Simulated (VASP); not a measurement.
# GaAs (F-43m) in VASP: notebook

The runs below take GaAs through single point, with r2SCAN.

Program: VASP 6.6.1. These are calculated values, not measurements. Logs are shortened: lines on timing, memory, paths and dates and some standing lists are left out, and cuts for length are marked.

**The experiment to reproduce.**

“Evidence of valence band perturbations in GaAsN/GaAs(001): A combined variable-angle spectroscopic ellipsometry and modulated photoreflectance investigation”, 2008, arxiv:0805.2212 reports, for a bulk crystal of GaAs at 300 K: band gap 1.412 ± 0.01 eV (direct).

The runs below are set against these values where they give the same quantity.

### Step 1. The structure

It takes space group F-43m (No. 216, cubic). Conventional cell: a = 5.654 Å, b = 5.654 Å, c = 5.654 Å, α = 90.00°, β = 90.00°, γ = 90.00°. Ga (site symmetry -43m) has 4 As at 2.45 Å as nearest neighbours. Around As (site symmetry -43m) lie 4 Ga at 2.45 Å.

### Step 2. Single point, r2SCAN

Input file POSCAR:

```
GaAs
1.0
   -1.9988848036     -1.1540566794      3.2641652156
    1.9988848036     -1.1540566794      3.2641652156
    0.0000000000      2.3081133589      3.2641652156
Ga As
1 1
Direct
    0.0000000000      0.0000000000      0.0000000000
    0.7500000000      0.7500000000      0.7500000000
```

Input file INCAR.step1:

```
SYSTEM = GaAs
PREC = Accurate
ENCUT = 520
ISMEAR = 0
SIGMA = 0.01
LREAL = .False.
LASPH = .True.
NELM = 80
NBANDS = 16
GGA = PE
ALGO = Normal
EDIFF = 1E-4
LWAVE = .True.
LCHARG = .False.
LUSENCCL = .False.
```

Input file INCAR.step2:

```
SYSTEM = GaAs
PREC = Accurate
ENCUT = 520
EDIFF = 1E-7
ISMEAR = 0
SIGMA = 0.01
LREAL = .False.
LASPH = .True.
NELM = 80
ALGO = Normal
ISIF = 2
LWAVE = .False.
LCHARG = .False.
METAGGA = R2SCAN
LMIXTAU = .True.
NBANDS = 16
ISTART = 1
LUSENCCL = .False.
```

Input file KPOINTS:

```
Automatic mesh
0
Gamma
  6 6 6
  0 0 0
```

Potentials or basis: VASP PAW PBE potentials, release 64 (Ga_d, As).

Command:

```
$ cat potpaw_PBE.64/Ga_d/POTCAR potpaw_PBE.64/As/POTCAR > POTCAR
$ cp INCAR.step1 INCAR
$ mpirun -np 1 vasp_std > vasp.out
$ cp INCAR.step2 INCAR
$ mpirun -np 1 vasp_std > vasp.out
```

OUTCAR:

```text
SYSTEM = GaAs
   PREC = Accurate
   ENCUT = 520
   EDIFF = 1E-7
   ISMEAR = 0
   LREAL = .False.
   LASPH = .True.
   NELM = 80
   ISIF = 2
   METAGGA = R2SCAN
   ISTART = 1

 ion  position               nearest neighbor table
   1  0.000  0.000  0.000-   2 2.45   2 2.45   2 2.45   2 2.45
   2  0.750  0.750  0.750-   1 2.45   1 2.45   1 2.45   1 2.45

  LATTYP: Found a face centered cubic cell.
 ALAT       =     5.6536999977

  Lattice vectors:

 A1 = (  -1.9988848036,  -1.1540566794,   3.2641652156)
 A2 = (   1.9988848036,  -1.1540566794,   3.2641652156)
 A3 = (   0.0000000000,   2.3081133589,   3.2641652156)

Analysis of symmetry for initial positions (statically):
=====================================================================
 Subroutine PRICEL returns:
 Original cell was already a primitive cell.

 Routine SETGRP: Setting up the symmetry group for a
 face centered cubic supercell.

 Subroutine GETGRP returns: Found 24 space group operations
 (whereof 24 operations were pure point group operations)
 out of a pool of 48 trial point group operations.

The static configuration has the point symmetry T_d .

Analysis of symmetry for dynamics (positions and initial velocities):
=====================================================================
 Subroutine PRICEL returns:
 Original cell was already a primitive cell.

 Routine SETGRP: Setting up the symmetry group for a
 face centered cubic supercell.

 Subroutine GETGRP returns: Found 24 space group operations
 (whereof 24 operations were pure point group operations)
 out of a pool of 48 trial point group operations.

The dynamic configuration has the point symmetry T_d .

 Subroutine INISYM returns: Found 24 space group operations
 (whereof 24 operations are pure point group operations),
 and found     1 'primitive' translations

----------------------------------------------------------------------------------------

                                     Primitive cell

  volume of cell :      45.1792

  direct lattice vectors                    reciprocal lattice vectors
    -1.998884804 -1.154056679  3.264165216    -0.250139477 -0.144418095  0.102119014
     1.998884804 -1.154056679  3.264165216     0.250139477 -0.144418095  0.102119014
     0.000000000  2.308113359  3.264165216     0.000000000  0.288836189  0.102119014

  length of vectors
     3.997769607  3.997769607  3.997769607     0.306357042  0.306357042  0.306357042

  position of ions in fractional coordinates (direct lattice)
     0.000000000  0.000000000  0.000000000
     0.750000000  0.750000000  0.750000000

  ion indices of the primitive-cell ions
   primitive index   ion index
                 1           1
                 2           2

----------------------------------------------------------------------------------------

 KPOINTS: Automatic mesh

Automatic generation of k-mesh.
 Grid dimensions read from file:
 generate k-points for:    6    6    6

 Generating k-lattice:

  Cartesian coordinates                     Fractional coordinates (reciprocal lattice)
    -0.041689913 -0.024069682  0.017019836     0.166666667  0.000000000  0.000000000
     0.041689913 -0.024069682  0.017019836     0.000000000  0.166666667  0.000000000
     0.000000000  0.048139365  0.017019836     0.000000000  0.000000000  0.166666667

  Length of vectors
     0.051059507  0.051059507  0.051059507

  Shift w.r.t. Gamma in fractional coordinates (k-lattice)
     0.000000000  0.000000000  0.000000000

 Subroutine IBZKPT returns following result:
 ===========================================

 Found     16 irreducible k-points:

 Following reciprocal coordinates:
            Coordinates               Weight
  0.000000  0.000000  0.000000      1.000000
  0.166667  0.000000  0.000000      8.000000
  0.333333  0.000000  0.000000      8.000000
  0.500000  0.000000  0.000000      4.000000
  0.166667  0.166667  0.000000      6.000000
  0.333333  0.166667  0.000000     24.000000
[... 8 lines left out ...]
 -0.333333  0.333333  0.166667     24.000000
 -0.333333  0.500000  0.166667     12.000000
   k-points           NKPTS =     16   k-points in BZ     NKDIM =     16   number of bands    NBANDS=     16
   number of dos      NEDOS =    301   number of ions     NIONS =      2
   total plane-waves  NPLWV =  27000
   dimension x,y,z NGX =    30 NGY =   30 NGZ =   30
   dimension x,y,z NGXF=    60 NGYF=   60 NGZF=   60
   ions per type =               1   1
   NGX,Y,Z   is equivalent  to a cutoff of  12.48, 12.48, 12.48 a.u.
   NGXF,Y,Z  is equivalent  to a cutoff of  24.95, 24.95, 24.95 a.u.
 SYSTEM =  GaAs
   PREC   = accura    normal or accurate (medium, high low for compatibility)
   ISTART =      1    job   : 0-new  1-cont  2-samecut
   ICHARG =      0    charge: 1-file 2-atom 10-const
   ISPIN  =      1    spin polarized calculation?
   LNONCOLLINEAR =      F non collinear calculations
   LSORBIT =      F    spin-orbit coupling
   LASPH  =      T    aspherical Exc in radial PAW
   ENCUT  =  520.0 eV  38.22 Ry    6.18 a.u.   7.43  7.43  7.43*2*pi/ulx,y,z
   NELM   =     80;   NELMIN=  2; NELMDL=  0     # of ELM steps
   EDIFF  = 0.1E-06   stopping-criterion for ELM
   LREAL  =      F    real-space projection
   EDIFFG = 0.1E-05   stopping-criterion for IOM
   NSW    =      0    number of steps for IOM
   IBRION =     -1    ionic relax: 0-MD 1-quasi-New 2-CG
   NFREE  =      0    steps in history (QN), initial steepest desc. (CG)
   ISIF   =      2    stress and relaxation
   ISYM   =      2    0-nonsym 1-usesym 2-fastsym
   POTIM  = 0.5000    time-step for ionic-motion
   TEBEG  =    0.0;   TEEND  =   0.0 temperature during run
   PSTRESS=    0.0 pullay stress
   NELECT =      18.0000    total number of electrons
   NUPDOWN=      -1.0000    fix difference up-down
   EMIN   =  10.00;   EMAX   =-10.00  energy-range for DOS
   EFERMI =   0.00;   METHOD = LEGACY
   ISMEAR =     0;   SIGMA  =   0.01  broadening in eV -4-tet -1-fermi 0-gaus
   EFERMI_NEDOS =   21; number of points for ismear=-14 and -15
   IALGO  =     38    algorithm
   IMIX   =      4    mixing-type and parameters
     AMIX     =   0.40;   BMIX     =  1.00
     AMIX_MAG =   1.60;   BMIX_MAG =  1.00
  volume/ion in A,a.u.               =      22.59       152.44
  Fermi-wavevector in a.u.,A,eV,Ry     =   1.204628  2.276417 19.743799  1.451128
  Thomas-Fermi vector in A             =   2.340347
   LORBIT       =      0    0 simple, 1 ext, 2 COOP (PROOUT), +10 PAW based schemes
   METAGGA = R2SCAN    functional components
   LHFCALC =     F    Hartree Fock is set to
   AEXX    =    0.0000 exact exchange contribution
   IVDW    =     0    specifies the selected vdW correction
   LEPSILON=     F    determine dielectric tensor
   LRPA    =     F    only Hartree local field effects (RPA)
 non-spin polarized calculation
 Gauss-broadening in eV      SIGMA  =   0.01
  energy-cutoff  :      520.00
  volume of cell :       45.18
 maximum number of plane-waves:      1243
 NGX is ok and might be reduce to    30
   NGX = 15   NGY = 15   NGZ = 15

 number of electron      17.9999995 magnetization

 Free energy of the ion-electron system (eV)
  ---------------------------------------------------
  ext. energy  EPLUGINS =         0.00000000
  ---------------------------------------------------
  free energy    TOTEN  =       -27.03555429 eV

  energy without entropy =      -27.03555429  energy(sigma->0) =      -27.03555429

 E-fermi :   3.7906     XC(G=0): -10.2527

 val. band max:        3.6855971101   @ k =   0.0000   0.0000   0.0000
 cond. band min:       4.6810703813   @ k =   0.0000   0.0000   0.0000
 fundamental gap:      0.9954732712
 Fermi energy:         3.7906390305

 k-point     1 :       0.0000    0.0000    0.0000
  band No.  band energies     occupation
      1     -11.5588      2.00000
      2     -11.5588      2.00000
      3     -11.5587      2.00000
      4     -11.4695      2.00000
      5     -11.4695      2.00000
      6      -9.5245      2.00000
[... 8 lines left out ...]
     15      14.3128      0.00000
     16      14.3128      0.00000

 k-point     2 :       0.1667    0.0000    0.0000
  band No.  band energies     occupation
      1     -11.5843      2.00000
      2     -11.5524      2.00000
      3     -11.5524      2.00000
      4     -11.4696      2.00000
      5     -11.4696      2.00000
      6      -9.1868      2.00000
[... 8 lines left out ...]
     15      13.2453      0.00000
     16      13.2881      0.00000

 k-point     3 :       0.3333    0.0000    0.0000
  band No.  band energies     occupation
      1     -11.6277      2.00000
      2     -11.5416      2.00000
      3     -11.5416      2.00000
      4     -11.4678      2.00000
      5     -11.4678      2.00000
      6      -8.3183      2.00000
[... 8 lines left out ...]
     15      13.9103      0.00000
     16      13.9103      0.00000

 k-point     4 :       0.5000    0.0000    0.0000
  band No.  band energies     occupation
      1     -11.6468      2.00000
      2     -11.5375      2.00000
      3     -11.5375      2.00000
      4     -11.4656      2.00000
      5     -11.4656      2.00000
      6      -7.6720      2.00000
[... 8 lines left out ...]
     15      16.2459      0.00000
     16      16.2460      0.00000
[... 172 lines left out ...]
 k-point    14 :       0.5000    0.3333    0.1667
  band No.  band energies     occupation
      1     -11.6533      2.00000
      2     -11.5290      2.00000
      3     -11.5221      2.00000
      4     -11.4804      2.00000
      5     -11.4630      2.00000
      6      -7.6235      2.00000
[... 8 lines left out ...]
     15      15.4836      0.00000
     16      17.5732      0.00000

 k-point    15 :      -0.3333    0.3333    0.1667
  band No.  band energies     occupation
      1     -11.6616      2.00000
      2     -11.5279      2.00000
      3     -11.5167      2.00000
      4     -11.4779      2.00000
      5     -11.4655      2.00000
      6      -7.0949      2.00000
[... 8 lines left out ...]
     15      16.6129      0.00000
     16      17.1106      0.00000

 k-point    16 :      -0.3333    0.5000    0.1667
  band No.  band energies     occupation
      1     -11.6709      2.00000
      2     -11.5196      2.00000
      3     -11.5098      2.00000
      4     -11.4855      2.00000
      5     -11.4617      2.00000
      6      -6.8503      2.00000
[... 8 lines left out ...]
     15      16.5568      0.00000
     16      17.8385      0.00000

------------------------ aborting loop because EDIFF is reached ----------------------------------------

  FORCE on cell =-STRESS in cart. coord.  units (eV):
  Direction    XX          YY          ZZ          XY          YZ          ZX
  --------------------------------------------------------------------------------------
  -------------------------------------------------------------------------------------
  Total        0.1718377      0.1718377      0.1718377      0.0000000      0.0000000      0.0000000
  in kB        6.0938342      6.0938342      6.0938342      0.0000000      0.0000000      0.0000000
  external PRESSURE =       6.0938342 kB  Pullay stress =       0.0000000 kB

 VOLUME and BASIS-vectors are now :
 -----------------------------------------------------------------------------
  energy-cutoff  :      520.00
  volume of cell :       45.18
      direct lattice vectors                 reciprocal lattice vectors
    -1.998884804 -1.154056679  3.264165216    -0.250139477 -0.144418095  0.102119014
     1.998884804 -1.154056679  3.264165216     0.250139477 -0.144418095  0.102119014
     0.000000000  2.308113359  3.264165216     0.000000000  0.288836189  0.102119014

 POSITION                                       TOTAL-FORCE (eV/Angst)
 -----------------------------------------------------------------------------------
      0.00000      0.00000      0.00000         0.000000     -0.000000      0.000000
      0.00000      0.00000      7.34437        -0.000000      0.000000     -0.000000
 -----------------------------------------------------------------------------------
    total drift:                                0.000000      0.000000     -0.000002

  FREE ENERGIE OF THE ION-ELECTRON SYSTEM (eV)
  ---------------------------------------------------
  free  energy   TOTEN  =       -27.0355542905 eV

  energy  without entropy=      -27.0355542905  energy(sigma->0) =      -27.03555429
```

Wall time 40 s (1 × NVIDIA H100 80GB with 1 thread of Intel Xeon Platinum 8481C at 2.70GHz (Sapphire Rapids), shared host); peak memory 1.2 GiB.

Results:

| Property | Result |
| --- | --- |
| Free energy | -27.0356 eV |
| Pressure | 0.6 GPa |
| Band gap on the k mesh | 1.00 eV, direct |

Caveat: the PAW data sets were made with another functional, which shifts forces and pressure a little.

(Continued in part 2 of 2.)
